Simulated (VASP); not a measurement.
# SnAs in VASP: notebook

Runs on SnAs. Level: PBEsol. Tasks: single point.

Everything below comes from runs of VASP 6.6.1. Logs are shortened: lines on timing, memory, paths and dates and some standing lists are left out, and cuts for length are marked.

### Step 1. The structure

The cell holds a slab with vacuum, 8 atoms: a = 4.017 Å, b = 4.017 Å, c = 23.480 Å, α = 90.00°, β = 90.00°, γ = 120.00°.

### Step 2. Single point, PBEsol

The input, INCAR:

```
SYSTEM = SnAs
PREC = Accurate
ENCUT = 250
EDIFF = 1E-7
ISMEAR = 1
SIGMA = 0.1
LREAL = .False.
LASPH = .True.
NELM = 120
ALGO = Normal
ISIF = 2
LWAVE = .False.
LCHARG = .False.
LDIPOL = .True.
IDIPOL = 3
DIPOL = 0.5 0.5 0.500
GGA = PS
NBANDS = 54
LVHAR = .True.
LVACPOTAV = .True.
```

The input, KPOINTS:

```
regular mesh
0
Gamma
  6 6 1
  0 0 0
```

The input, POSCAR:

```
SnAs
1.0
    4.0170736239      0.0000000000      0.0000000000
   -2.0085368120      3.4788878072      0.0000000000
    0.0000000000      0.0000000000     23.4797440774
As Sn
4 4
Direct
    0.3333333333      0.6666666667      0.2555394122
    0.0000000000      0.0000000000      0.3952311767
    0.6666666667      0.3333333333      0.5349229411
    0.3333333333      0.6666666667      0.6746147056
    0.6666666667      0.3333333333      0.3253852944
    0.3333333333      0.6666666667      0.4650770589
    0.0000000000      0.0000000000      0.6047688233
    0.6666666667      0.3333333333      0.7444605878
```

Potentials or basis: VASP PAW PBE potentials, release 64 (As, Sn_d).

Run with:

```sh
> cat potpaw_PBE.64/As/POTCAR potpaw_PBE.64/Sn_d/POTCAR > POTCAR
> mpirun -np 1 vasp_std > vasp.out
```

OUTCAR:

```text
SYSTEM = SnAs
   PREC = Accurate
   ENCUT = 250
   EDIFF = 1E-7
   ISMEAR = 1
   LREAL = .False.
   LASPH = .True.
   NELM = 120
   ISIF = 2
   GGA = PS

 Found      7 irreducible k-points:

 Following reciprocal coordinates:
            Coordinates               Weight
  0.000000  0.000000  0.000000      1.000000
  0.166667  0.000000  0.000000      6.000000
  0.333333 -0.000000  0.000000      6.000000
  0.500000  0.000000  0.000000      3.000000
  0.166667  0.166667  0.000000      6.000000
  0.333333  0.166667  0.000000     12.000000
   k-points           NKPTS =      7   k-points in BZ     NKDIM =      7   number of bands    NBANDS=     54
   number of dos      NEDOS =    301   number of ions     NIONS =      8
   total plane-waves  NPLWV =  72576
   dimension x,y,z NGX =    24 NGY =   24 NGZ =  126
   dimension x,y,z NGXF=    48 NGYF=   48 NGZF=  252
   ions per type =               4   4
   NGX,Y,Z   is equivalent  to a cutoff of   9.93,  9.93,  8.92 a.u.
   NGXF,Y,Z  is equivalent  to a cutoff of  19.86, 19.86, 17.84 a.u.
 SYSTEM =  SnAs
   PREC   = accura    normal or accurate (medium, high low for compatibility)
   ISTART =      0    job   : 0-new  1-cont  2-samecut
   ICHARG =      2    charge: 1-file 2-atom 10-const
   ISPIN  =      1    spin polarized calculation?
   LNONCOLLINEAR =      F non collinear calculations
   LSORBIT =      F    spin-orbit coupling
   LASPH  =      T    aspherical Exc in radial PAW
   ENCUT  =  250.0 eV  18.37 Ry    4.29 a.u.   5.18  5.18 30.27*2*pi/ulx,y,z
   NELM   =    120;   NELMIN=  2; NELMDL= -5     # of ELM steps
   EDIFF  = 0.1E-06   stopping-criterion for ELM
   LREAL  =      F    real-space projection
   EDIFFG = 0.1E-05   stopping-criterion for IOM
   NSW    =      0    number of steps for IOM
   IBRION =     -1    ionic relax: 0-MD 1-quasi-New 2-CG
   NFREE  =      0    steps in history (QN), initial steepest desc. (CG)
   ISIF   =      2    stress and relaxation
   ISYM   =      2    0-nonsym 1-usesym 2-fastsym
   POTIM  = 0.5000    time-step for ionic-motion
   TEBEG  =    0.0;   TEEND  =   0.0 temperature during run
   PSTRESS=    0.0 pullay stress
   NELECT =      76.0000    total number of electrons
   NUPDOWN=      -1.0000    fix difference up-down
   EMIN   =  10.00;   EMAX   =-10.00  energy-range for DOS
   EFERMI =   0.00;   METHOD = LEGACY
   ISMEAR =     1;   SIGMA  =   0.10  broadening in eV -4-tet -1-fermi 0-gaus
   EFERMI_NEDOS =   21; number of points for ismear=-14 and -15
   IALGO  =     38    algorithm
   IMIX   =      4    mixing-type and parameters
     AMIX     =   0.40;   BMIX     =  1.00
     AMIX_MAG =   1.60;   BMIX_MAG =  1.00
  volume/ion in A,a.u.               =      41.02       276.79
  Fermi-wavevector in a.u.,A,eV,Ry     =   1.005383  1.899898 13.752698  1.010795
  Thomas-Fermi vector in A             =   2.138059
   LORBIT       =      0    0 simple, 1 ext, 2 COOP (PROOUT), +10 PAW based schemes
   GGA     = PS    functional components
   LHFCALC =     F    Hartree Fock is set to
   AEXX    =    0.0000 exact exchange contribution
   IVDW    =     0    specifies the selected vdW correction
   LEPSILON=     F    determine dielectric tensor
   LRPA    =     F    only Hartree local field effects (RPA)
 non-spin polarized calculation
 Methfessel and Paxton  Order N= 1 SIGMA  =   0.10
  energy-cutoff  :      250.00
  volume of cell :      328.13
 maximum number of plane-waves:      2958
 NGX is ok and might be reduce to    24
   NGX = 11   NGY = 11   NGZ = 61

 dipolmoment           0.000000      0.000000      0.067152 electrons x Angstroem

 number of electron      76.0000035 magnetization

 dipolmoment           0.000000      0.000000     -0.079141 electrons x Angstroem

 Free energy of the ion-electron system (eV)
  ---------------------------------------------------
  ext. energy  EPLUGINS =         0.00000000
  ---------------------------------------------------
  free energy    TOTEN  =       -36.63142079 eV

  energy without entropy =      -36.63421590  energy(sigma->0) =      -36.63235249

 E-fermi :   1.8703     XC(G=0):  -6.6608

 val. band max:        1.8097292770   @ k =   0.1667   0.1667   0.0000
 cond. band min:       1.8865223046   @ k =   0.0000   0.0000   0.0000
 fundamental gap:      0.0767930276
 Fermi energy:         1.8702764649

 k-point     1 :       0.0000    0.0000    0.0000
  band No.  band energies     occupation
      1     -19.4884      2.00000
      2     -19.4884      2.00000
      3     -19.4821      2.00000
      4     -19.4821      2.00000
      5     -19.4740      2.00000
      6     -19.4716      2.00000
[... 42 lines left out ...]
     49       5.8788      0.00000
     50       5.9683      0.00000

 k-point     2 :       0.1667    0.0000    0.0000
  band No.  band energies     occupation
      1     -19.4976      2.00000
      2     -19.4877      2.00000
      3     -19.4871      2.00000
      4     -19.4794      2.00000
      5     -19.4714      2.00000
      6     -19.4682      2.00000
[... 42 lines left out ...]
     49       6.1866      0.00000
     50       6.6110      0.00000

 k-point     3 :       0.3333   -0.0000    0.0000
  band No.  band energies     occupation
      1     -19.5162      2.00000
      2     -19.4995      2.00000
      3     -19.4891      2.00000
      4     -19.4748      2.00000
      5     -19.4733      2.00000
      6     -19.4688      2.00000
[... 42 lines left out ...]
     49       6.8721      0.00000
     50       6.9639      0.00000

 k-point     4 :       0.5000    0.0000    0.0000
  band No.  band energies     occupation
      1     -19.5255      2.00000
      2     -19.5056      2.00000
      3     -19.4908      2.00000
      4     -19.4754      2.00000
      5     -19.4734      2.00000
      6     -19.4716      2.00000
[... 42 lines left out ...]
     49       6.6501      0.00000
     50       7.2245      0.00000

 k-point     5 :       0.1667    0.1667    0.0000
  band No.  band energies     occupation
      1     -19.5075      2.00000
      2     -19.4988      2.00000
      3     -19.4858      2.00000
      4     -19.4798      2.00000
      5     -19.4669      2.00000
      6     -19.4666      2.00000
[... 42 lines left out ...]
     49       6.8250      0.00000
     50       6.8938      0.00000

 k-point     6 :       0.3333    0.1667    0.0000
  band No.  band energies     occupation
      1     -19.5185      2.00000
      2     -19.5029      2.00000
      3     -19.4940      2.00000
      4     -19.4780      2.00000
      5     -19.4689      2.00000
      6     -19.4651      2.00000
[... 42 lines left out ...]
     49       7.1785      0.00000
     50       7.2526      0.00000

 [... further k-points ...]

 [bands above 50 left out]

------------------------ aborting loop because EDIFF is reached ----------------------------------------

  FORCE on cell =-STRESS in cart. coord.  units (eV):
  Direction    XX          YY          ZZ          XY          YZ          ZX
  --------------------------------------------------------------------------------------
  -------------------------------------------------------------------------------------
  Total       -1.7398066     -1.7398066     -0.9154811      0.0000000      0.0000000      0.0000000
  in kB       -8.4950900     -8.4950900     -4.4700912      0.0000000      0.0000000      0.0000000
  external PRESSURE =      -7.1534238 kB  Pullay stress =       0.0000000 kB

 VOLUME and BASIS-vectors are now :
 -----------------------------------------------------------------------------
  energy-cutoff  :      250.00
  volume of cell :      328.13
      direct lattice vectors                 reciprocal lattice vectors
     4.017073624  0.000000000  0.000000000     0.248937434  0.143724095  0.000000000
    -2.008536812  3.478887807  0.000000000     0.000000000  0.287448189  0.000000000
     0.000000000  0.000000000 23.479744077     0.000000000  0.000000000  0.042589902

 POSITION                                       TOTAL-FORCE (eV/Angst)
 -----------------------------------------------------------------------------------
     -0.00000      2.31926      6.00000         0.000000      0.000000      0.861042
      0.00000      0.00000      9.27993         0.000000     -0.000000      0.477721
      2.00854      1.15963     12.55985         0.000000      0.000000     -0.330436
     -0.00000      2.31926     15.83978         0.000000      0.000000      0.842068
      2.00854      1.15963      7.63996         0.000000     -0.000000     -1.342051
     -0.00000      2.31926     10.91989        -0.000000      0.000000      0.198570
      0.00000      0.00000     14.19982         0.000000      0.000000     -0.287933
      2.00854      1.15963     17.47974        -0.000000      0.000000     -0.418981
 -----------------------------------------------------------------------------------
    total drift:                               -0.000000      0.000001      0.001788

  FREE ENERGIE OF THE ION-ELECTRON SYSTEM (eV)
  ---------------------------------------------------
  free  energy   TOTEN  =       -36.6314207914 eV

  energy  without entropy=      -36.6342159004  energy(sigma->0) =      -36.63235249

 vacuum level on the upper side and lower side of the slab         6.081         7.106
```

Wall time 2.7 min (1 thread of AMD EPYC 7R43 (Zen 3), shared host); peak memory 0.21 GiB.

These settings aren't checked as converged: the numbers below hold their error.

Results:

```yaml
Free_energy: -36.6314 eV
Largest_force: 1.342 eV/Å
Band_gap_on_the_k_mesh: none (metal or under the smearing width)
Work_function_of_the_upper_face: 4.21 eV
Work_function_of_the_lower_face: 5.24 eV
```

Caveat: the cutoff is under 1.25 times the usual one of these potentials, so pressure, stress and relaxed cells hold a basis-set (Pulay) error; the PAW data sets were made with another functional, which shifts forces and pressure a little.

### Step 3. Single point, PBEsol

Changes to INCAR since step 2:

```diff
@@ -2,3 +2,3 @@
 PREC = Accurate
-ENCUT = 250
+ENCUT = 400
 EDIFF = 1E-7
```

KPOINTS is that of step 2.

POSCAR is that of step 2.

Potentials or basis: VASP PAW PBE potentials, release 64 (As, Sn_d).

Run with:

```sh
> cat potpaw_PBE.64/As/POTCAR potpaw_PBE.64/Sn_d/POTCAR > POTCAR
> mpirun -np 1 vasp_std > vasp.out
```

Wall time 4.8 min (1 thread of AMD EPYC 7R43 (Zen 3), shared host); peak memory 0.36 GiB.

The run converged, but some of its settings lie outside the range that counts as converged, so its numbers aren't taken as properties of the slab.

Results:

* Free energy: -36.6386 eV
* Largest force: 1.340 eV/Å
* Band gap on the k mesh: none (metal or under the smearing width)
* Work function of the upper face: 4.21 eV
* Work function of the lower face: 5.24 eV

Caveat: the PAW data sets were made with another functional, which shifts forces and pressure a little.

[end of part 1 of 2]
